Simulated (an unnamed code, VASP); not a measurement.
# Be36H (interstitial H in hcp Be, hop from a tetrahedral to the next octahedral site) in two plane-wave programs

One calculation is typed for both programs; each brings its own data sets. How far apart do they land? The unnamed-code run is a path of several images between two structures; VASP solves one of them, and the two are compared there.

Method: plane waves, with VASP 6.6.1 beside it; r2SCAN, in the unnamed code.

### Step 1. Set-up

The cell holds 37 atoms: 36 Be and 1 H. Its edges and angles: a = 6.783 Å, b = 6.783 Å, c = 7.140 Å, α = 90.0°, β = 90.0°, γ = 120.0°. It derives from Be (Be (P6_3/mmc)). Nearest the centre at fractional (0.444, 0.556, 0.438): H37 at 0.29 Å, Be19 at 1.41 Å, Be22 at 1.41 Å, Be18 at 1.52 Å, Be6 at 1.52 Å, Be17 at 2.27 Å, Be35 at 2.63 Å, Be23 at 2.63 Å.

### Step 2. The unnamed code: path of images, r2SCAN

The unnamed code runs on its default PAW (the set named soft_2) files.

A single point takes one fixed geometry, so differences don't come from the geometry; what else differs is listed under the comparison.

input.yaml reads:

```yaml
crystal:
  lattice:
    - [6.78300328, 0.0, 0.0]
    - [-3.39150164, 5.87425315, 0.0]
    - [0.0, 0.0, 7.14023863]
  atoms:
    - { symbol: Be, position: [0.112248283, 0.222689325, 0.126268396] }
    - { symbol: Be, position: [0.221530188, 0.109727044, 0.376430469] }
    - { symbol: Be, position: [0.111014781, 0.221511111, 0.626420521] }
    - { symbol: Be, position: [0.222079334, 0.110825334, 0.876478423] }
    - { symbol: Be, position: [0.112248283, 0.556225625, 0.126268396] }
    - { symbol: Be, position: [0.199694952, 0.433180809, 0.374657643] }
    - { symbol: Be, position: [0.111014781, 0.556170337, 0.626420521] }
    - { symbol: Be, position: [0.222343388, 0.444505027, 0.875263145] }
    - { symbol: Be, position: [0.111111111, 0.888888889, 0.127429854] }
    - { symbol: Be, position: [0.221530188, 0.778469812, 0.376430469] }
    - { symbol: Be, position: [0.111111111, 0.888888889, 0.625725649] }
    - { symbol: Be, position: [0.222079334, 0.777920666, 0.876478423] }
    - { symbol: Be, position: [0.443774375, 0.222689325, 0.126268396] }
    - { symbol: Be, position: [0.552500731, 0.109583699, 0.376654852] }
    - { symbol: Be, position: [0.443829663, 0.221511111, 0.626420521] }
    - { symbol: Be, position: [0.556695509, 0.111681088, 0.876415543] }
    - { symbol: Be, position: [0.444444444, 0.555555556, 0.121059718] }
    - { symbol: Be, position: [0.566819191, 0.433180809, 0.374657643] }
    - { symbol: Be, position: [0.444444444, 0.555555556, 0.625410517] }
    - { symbol: Be, position: [0.555494973, 0.444505027, 0.875263145] }
    - { symbol: Be, position: [0.443774375, 0.887751717, 0.126268396] }
    - { symbol: Be, position: [0.566819191, 0.800305048, 0.374657643] }
    - { symbol: Be, position: [0.443829663, 0.888985219, 0.626420521] }
    - { symbol: Be, position: [0.555494973, 0.777656612, 0.875263145] }
    - { symbol: Be, position: [0.777777778, 0.222222222, 0.129959293] }
    - { symbol: Be, position: [0.890416301, 0.109583699, 0.376654852] }
    - { symbol: Be, position: [0.777777778, 0.222222222, 0.623761946] }
    - { symbol: Be, position: [0.888318912, 0.111681088, 0.876415543] }
    - { symbol: Be, position: [0.777310675, 0.556225625, 0.126268396] }
    - { symbol: Be, position: [0.890416301, 0.447499269, 0.376654852] }
    - { symbol: Be, position: [0.778488889, 0.556170337, 0.626420521] }
    - { symbol: Be, position: [0.888318912, 0.443304491, 0.876415543] }
    - { symbol: Be, position: [0.777310675, 0.887751717, 0.126268396] }
    - { symbol: Be, position: [0.890272956, 0.778469812, 0.376430469] }
    - { symbol: Be, position: [0.778488889, 0.888985219, 0.626420521] }
    - { symbol: Be, position: [0.889174666, 0.777920666, 0.876478423] }
    - { symbol: H, position: [0.444444444, 0.555555556, 0.400319298] }
basis:
  ecutwfc: 500
  xc_grid: 2
hamiltonian:
  xc: r2scan
kpoints:
  mp_grid: { grid: [5, 5, 4] }
scf:
  occupations: { method: methfessel_paxton, width: 0.1 }
  max_iter: 120
output:
  forces: true
neb:
  images: 3
  f_tol: 0.04
  climbing: true
  initial_path: idpp
  max_iterations: 45
  order_check: false
  final_atoms:
    - { symbol: Be, position: [0.111339678, 0.222571281, 0.126190122] }
    - { symbol: Be, position: [0.218515802, 0.10369827, 0.373543609] }
    - { symbol: Be, position: [0.103541753, 0.218672319, 0.628896736] }
    - { symbol: Be, position: [0.222414764, 0.111496195, 0.876250223] }
    - { symbol: Be, position: [0.110724757, 0.556411461, 0.124491001] }
    - { symbol: Be, position: [0.218515802, 0.448620416, 0.373543609] }
    - { symbol: Be, position: [0.110179899, 0.556956319, 0.626740178] }
    - { symbol: Be, position: [0.222414764, 0.444721454, 0.876250223] }
    - { symbol: Be, position: [0.110724757, 0.888116181, 0.124491001] }
    - { symbol: Be, position: [0.221967776, 0.777885331, 0.376440072] }
    - { symbol: Be, position: [0.110179899, 0.887026464, 0.626740178] }
    - { symbol: Be, position: [0.222806851, 0.778304868, 0.875600865] }
    - { symbol: Be, position: [0.444564937, 0.222571281, 0.126190122] }
    - { symbol: Be, position: [0.556799802, 0.110336416, 0.375700167] }
    - { symbol: Be, position: [0.448463899, 0.218672319, 0.628896736] }
    - { symbol: Be, position: [0.556254944, 0.110881275, 0.877949343] }
    - { symbol: Be, position: [0.444564937, 0.55579654, 0.126190122] }
    - { symbol: Be, position: [0.563437948, 0.448620416, 0.373543609] }
    - { symbol: Be, position: [0.448463899, 0.563594465, 0.628896736] }
    - { symbol: Be, position: [0.555640023, 0.444721454, 0.876250223] }
    - { symbol: Be, position: [0.44417285, 0.888987868, 0.12683948] }
    - { symbol: Be, position: [0.556799802, 0.780266271, 0.375700167] }
    - { symbol: Be, position: [0.445011924, 0.889407405, 0.626000273] }
    - { symbol: Be, position: [0.556254944, 0.779176554, 0.877949343] }
    - { symbol: Be, position: [0.778148351, 0.222963368, 0.12683948] }
    - { symbol: Be, position: [0.886869947, 0.110336416, 0.375700167] }
    - { symbol: Be, position: [0.777728813, 0.222124294, 0.626000273] }
    - { symbol: Be, position: [0.887959664, 0.110881275, 0.877949343] }
    - { symbol: Be, position: [0.779020037, 0.556411461, 0.124491001] }
    - { symbol: Be, position: [0.889250887, 0.445168442, 0.376440072] }
    - { symbol: Be, position: [0.780109754, 0.556956319, 0.626740178] }
    - { symbol: Be, position: [0.88883135, 0.444329367, 0.875600865] }
    - { symbol: Be, position: [0.778148351, 0.888987868, 0.12683948] }
    - { symbol: Be, position: [0.889250887, 0.777885331, 0.376440072] }
    - { symbol: Be, position: [0.777728813, 0.889407405, 0.626000273] }
    - { symbol: Be, position: [0.88883135, 0.778304868, 0.875600865] }
    - { symbol: H, position: [0.33348985, 0.333646368, 0.501220172] }
```

Started as:

```
> dft run input.yaml --threads 4 --pin off --max-ram 7536MiB --backend cpu --events-out ev --progress --plain --runs-dir out
```

Numbers of over 12 decimals in the logs are rounded to 6 here.

What it wrote:

```text
Warning: neb: disabling space-group detection — the band's intermediate images generally break the endpoint symmetry, so no spatial operation reduces the k-mesh or symmetrises the density, except that a semilocal band can use its path's symmetry ahead of convergence; time reversal is kept, so that k and −k are solved as one point where they differ and the mesh holds both, and exact exchange and, on two spinor compone [...]
Engine: dft, aarch64-unknown-linux-gnu
Pseudopotentials: kind: paw
Pseudopotential: Be, paw, valence charge 2, recommended cutoff 500 eV (meta_gga), Be.paw
Pseudopotential: H, paw, valence charge 1, recommended cutoff 500 eV (meta_gga), H.paw
Functional definition: r2SCAN
  parameter k0 = 0.174
  parameter k1 = 0.065
  parameter a1 = 4.9479
  exchange = r2scan_x(k0 = k0, k1 = k1, a1 = a1)
  correlation = r2scan_c
parallel-image band execution: 3 concurrent image workers
NEB image 0
Crystal: 37 atoms, lattice volume = 284.503 Å³
Basis set: ecut = 500 eV, 7203 PW (Γ), exchange–correlation on 100×100×108 points (8 copies of the dense FFT grid, shifted against one another)
Bands: 74, of which v1, the nominal top of the filled ones, is band 37 counted from 1 (36 counted from 0)
Symmetry: 1 space group operations
k-points: 51 of 100 (time reversal used)
Non-local potential: Be, projectors of the file, l = 0: 2, l = 1: 2, l = 2: 1
Non-local potential: H, projectors of the file, l = 0: 2, l = 1: 1
PAW form: soft (Blöchl's): semilocal exchange-correlation on the pseudo side does not see the compensation charge
PAW frozen core: Be, regenerated for the run's functional (the file was generated under x = pbe(κ = 0.804, μ = 0.219515), c = pbe(β = 0.066725))
PAW one-centre angular grid: Be, 302 points (default); XC on 255 of its mesh's 2635 points in the sphere
PAW one-centre angular grid: H, 302 points (default); XC on 160 Gauss nodes
Initial density: superposition of atomic densities (neutral atoms: chi_scale 0, normalization atom), corrected by the library's trained network
Initial wavefunctions: pseudopotential atomic-orbital guess
Functional: x = r2scan, c = r2scan; τ floored in thin density (d = 2e-4 eV/Å³)
SCF iter   1: F=—  HF=-3374.022958 eV  |F-HF|=—  |Δ(HF+E_count)|=         —  Δρ=4.48e-3  dr2=7.70e-2  dr2_τ=1.08e0  ethr=1.77e-3  ⟨swp⟩=7.5  Hψ=22746  notcnv=0  defer=445
preconditioner: auto → Kerker (q_TF=auto, 2.175 Å⁻¹)  [metal: Δε(μ)=0.014 eV  Ē_g=10.215 eV  σ=0.100 eV  W_gap=0.12  n_scr=58 (ndim 8)  ℏωp=18.8 eV  f_vac=0.000  D(μ)=3.00/eV (n_scr^D=8)]
SCF iter   2: F=—  HF=-3374.207876 eV  |F-HF|=—  |Δ(HF+E_count)|=   1.85e-1  S|Δr|=    0.00e0  Δρ=3.94e-3  dr2=4.66e-2  dr2_τ=1.39e-4  ethr=1.05e-4  ⟨swp⟩=2.0  Hψ=6609  notcnv=0  defer=1551
SCF iter   3: F=—  HF=-3374.200754 eV  |F-HF|=—  |Δ(HF+E_count)|=   7.12e-3  S|Δr|=    0.00e0  Δρ=6.39e-4  dr2=1.60e-3  dr2_τ=3.75e-4  ethr=6.39e-5  ⟨swp⟩=1.6  Hψ=2917  notcnv=0  defer=1551
SCF iter   4: F=—  HF=-3374.200447 eV  |F-HF|=—  |Δ(HF+E_count)|=   3.07e-4  S|Δr|=    0.00e0  Δρ=3.39e-4  dr2=2.38e-4  dr2_τ=3.36e-5  ethr=2.19e-6  ⟨swp⟩=2.2  Hψ=3594  notcnv=0  defer=1551
SCF iter   5: F=—  HF=-3374.200456 eV  |F-HF|=—  |Δ(HF+E_count)|=   9.27e-6  S|Δr|=    0.00e0  Δρ=2.41e-5  dr2=1.37e-6  dr2_τ=9.98e-8  ethr=3.26e-7  ⟨swp⟩=1.5  Hψ=3021  notcnv=0  defer=1551
SCF iter   6: F=—  HF=-3374.200477 eV  |F-HF|=—  |Δ(HF+E_count)|=   2.11e-5  S|Δr|=    0.00e0  Δρ=9.28e-6  dr2=1.84e-7  dr2_τ=2.24e-9  ethr=1.37e-10  ⟨swp⟩=4.1  Hψ=9643  notcnv=0
SCF iter   7: F=-3374.200477 eV  HF=-3374.200477 eV  |F-HF|=2.91e-9  |Δ(HF+E_count)|=   8.60e-9  S|Δr|=    0.00e0  Δρ=2.92e-6  dr2=1.87e-8  dr2_τ=2.14e-10  ethr=1.37e-10  ⟨swp⟩=3.0  Hψ=7742  notcnv=0
SCF 1 converged in 7 iterations: F = -3374.200477 eV  dr2 = 1.87e-8
  greatest PAW one-centre occupation: 0.394 electrons in one spin orbital (limit 2), on the H atom at site 36 (counted from 0), in its partial waves of l = 0
NSCF: frozen V_eff on 51 k-points
NEB image 4
SCF iter   1: F=—  HF=-3373.824385 eV  |F-HF|=—  |Δ(HF+E_count)|=         —  Δρ=4.04e-3  dr2=4.18e-2  dr2_τ=1.07e0  ethr=1.77e-3  ⟨swp⟩=7.5  Hψ=22775  notcnv=0  defer=378
preconditioner: auto → Kerker (q_TF=auto, 2.175 Å⁻¹)  [metal: Δε(μ)=0.054 eV  Ē_g=10.197 eV  σ=0.100 eV  W_gap=0.42  n_scr=58 (ndim 8)  ℏωp=18.8 eV  f_vac=0.000  D(μ)=5.46/eV (n_scr^D=28)]
[...]
atom   2  Be    -0.00041987     0.00142970    -0.00014821
  atom   3  Be    -0.00048790    -0.00045643    -0.00125053
  atom   4  Be    -0.00032875     0.00085924    -0.00004403
  atom   5  Be    -0.00070138    -0.00009638     0.00085862
  atom   6  Be     0.00169363    -0.00137924    -0.00223061
  atom   7  Be     0.00128170    -0.00040262    -0.00212194
  atom   8  Be    -0.00168301    -0.00049635    -0.00188147
  atom   9  Be     0.00021100    -0.00035728     0.00034676
  atom  10  Be     0.00057681    -0.00022749     0.00035690
  atom  11  Be     0.00025103    -0.00056684     0.00060054
  atom  12  Be     0.00152511    -0.00040160    -0.00049259
  atom  13  Be    -0.00084367    -0.00090501    -0.00055566
  atom  14  Be     0.00064195    -0.00043893    -0.00060983
  atom  15  Be    -0.00205380     0.00024038    -0.00145525
  atom  16  Be    -0.00041476    -0.00068150     0.00039456
  atom  17  Be     0.00045855     0.00158801     0.00029388
  atom  18  Be    -0.00230070    -0.00300657    -0.00422379
  atom  19  Be    -0.00094311     0.00568226     0.01248427
  atom  20  Be     0.00021659    -0.00034555     0.00105578
  atom  21  Be     0.00103472    -0.00042571    -0.00007669
  atom  22  Be    -0.00049176    -0.00277562     0.00089721
  atom  23  Be     0.00048975    -0.00064872    -0.00088270
  atom  24  Be    -0.00015449     0.00211916     0.00161529
  atom  25  Be    -0.00014158     0.00051283     0.00030957
[...]
atom  30  Be    -0.00013148     0.00026226     0.00094099
  atom  31  Be     0.00183241     0.00016275     0.00083394
  atom  32  Be     0.00000174     0.00118472     0.00000213
  atom  33  Be    -0.00026883    -0.00037155    -0.00080846
  atom  34  Be     0.00066158     0.00043914    -0.00039000
  atom  35  Be    -0.00023358     0.00143097     0.00007533
  atom  36  Be    -0.00058717    -0.00108787    -0.00002180
  atom  37  H     -0.00195213    -0.00080603    -0.00612066
  max |Σ_I F_I| component: 4.04e-3 eV/Å
--- Band table (eV; the first three rows and the last of 51) ---
  k-point 0: bands = [... 33 lower, 7.7737, 7.8184, 7.8920, 7.9114, 7.9227, 8.3432, 8.4891, 8.5768, ... 33 higher]
  k-point 1: bands = [... 33 lower, 7.1293, 7.1657, 7.1822, 7.1884, 7.2162, 7.2500, 7.2605, 9.6468, ... 33 higher]
  k-point 2: bands = [... 33 lower, 6.8834, 7.1497, 7.1523, 7.1651, 7.1791, 7.1853, 7.2006, 10.6659, ... 33 higher]
  k-point 50: bands = [... 33 lower, 6.7039, 6.8057, 8.0988, 9.2014, 9.4889, 9.9170, 10.1107, 10.1958, ... 33 higher]
this run last wrote the band of iteration 7 to <dir>
--- NEB band (5 images, 7 band iterations, 127 SCF iterations) ---
  forward barrier  = 0.473328 eV
  backward barrier = 0.263323 eV
  lagrangian_above_aufbau_ev (what the smearing adds, to first order; not taken off the barriers): saddle image -0.000954 eV, end points -0.002321 and +0.000334 eV
  climbing image's point = of an order that was not read
  energies are F+E_penalty+E_count in eV, relative to image 0
  image     s (Å)  Δ vs image 0  max|band force component| (eV/Å)
      0    0.0000      0.000000                                 —
      1    0.4149      0.231241                          1.319e-2
  *   2    0.8298      0.473328                          1.236e-2
      3    1.1857      0.337707                          4.586e-3
      4    1.5417      0.210004                                 —
  climbing-image geometry (image 2):
  cell:  # Å, volume = 284.5034 Å³
    - [6.78300328, 0.0, 0.0]
    - [-3.39150164, 5.87425315, 0.0]
    - [0.0, 0.0, 7.14023863]
  atoms:
    - { symbol: Be, position: [0.111516, 0.222082, 0.125105] }
    - { symbol: Be, position: [0.219702, 0.106051, 0.374193] }
    - { symbol: Be, position: [0.105256, 0.218099, 0.627613] }
    - { symbol: Be, position: [0.222728, 0.112107, 0.875521] }
    - { symbol: Be, position: [0.112160, 0.556771, 0.123210] }
    - { symbol: Be, position: [0.203531, 0.441143, 0.369071] }
    - { symbol: Be, position: [0.109898, 0.557426, 0.626828] }
    - { symbol: Be, position: [0.221713, 0.444631, 0.874201] }
    - { symbol: Be, position: [0.110418, 0.887521, 0.126474] }
    - { symbol: Be, position: [0.221556, 0.776699, 0.376096] }
    - { symbol: Be, position: [0.111525, 0.889733, 0.625210] }
    - { symbol: Be, position: [0.222752, 0.779358, 0.875946] }
    - { symbol: Be, position: [0.443907, 0.222087, 0.125103] }
    - { symbol: Be, position: [0.555114, 0.111268, 0.376740] }
    - { symbol: Be, position: [0.446213, 0.218084, 0.627609] }
    - { symbol: Be, position: [0.556183, 0.110881, 0.877135] }
    - { symbol: Be, position: [0.443890, 0.554457, 0.120971] }
    - { symbol: Be, position: [0.570976, 0.441167, 0.369078] }
    - { symbol: Be, position: [0.449270, 0.565192, 0.634024] }
    - { symbol: Be, position: [0.556272, 0.444628, 0.874163] }
    - { symbol: Be, position: [0.444073, 0.888607, 0.127328] }
    - { symbol: Be, position: [0.560258, 0.787184, 0.374991] }
    - { symbol: Be, position: [0.444656, 0.888113, 0.626244] }
    - { symbol: Be, position: [0.557198, 0.781064, 0.879792] }
[...]
- { symbol: Be, position: [0.777935, 0.556757, 0.123231] }
    - { symbol: Be, position: [0.890105, 0.446872, 0.376834] }
    - { symbol: Be, position: [0.780816, 0.557415, 0.626788] }
    - { symbol: Be, position: [0.888543, 0.443769, 0.875285] }
    - { symbol: Be, position: [0.777843, 0.888603, 0.127337] }
    - { symbol: Be, position: [0.888452, 0.776694, 0.376101] }
    - { symbol: Be, position: [0.776772, 0.888087, 0.626233] }
    - { symbol: Be, position: [0.889918, 0.779366, 0.875940] }
    - { symbol: H, position: [0.388254, 0.443121, 0.462525] }
```

It took 21 min on 4 threads of Arm Neoverse V1, shared host; peak memory 4.5 GiB.

In the SCF lines HF is the Harris–Foulkes energy and dr2 the Hartree energy of the density residual, in eV; the loop may stop once dr2 is under the threshold and the program's other checks hold. Hψ counts applications of the Hamiltonian.

[end of part 1 of 2]

[Lines on the potential files, build, host, timing and source positions are cut from VASP's logs without a mark.]

[Logs are printed without paths, hosts, clocks, repeated set-up lines and the standing remarks that a program may print on its own settings, such as how far it seeks lower states.]

[Hosts, paths, dates, database ids (printed as entryN), source tags and the programs' standing remarks are cut or masked in the printed files.]

[VASP runs that did not converge can be left out without a line of their own.]
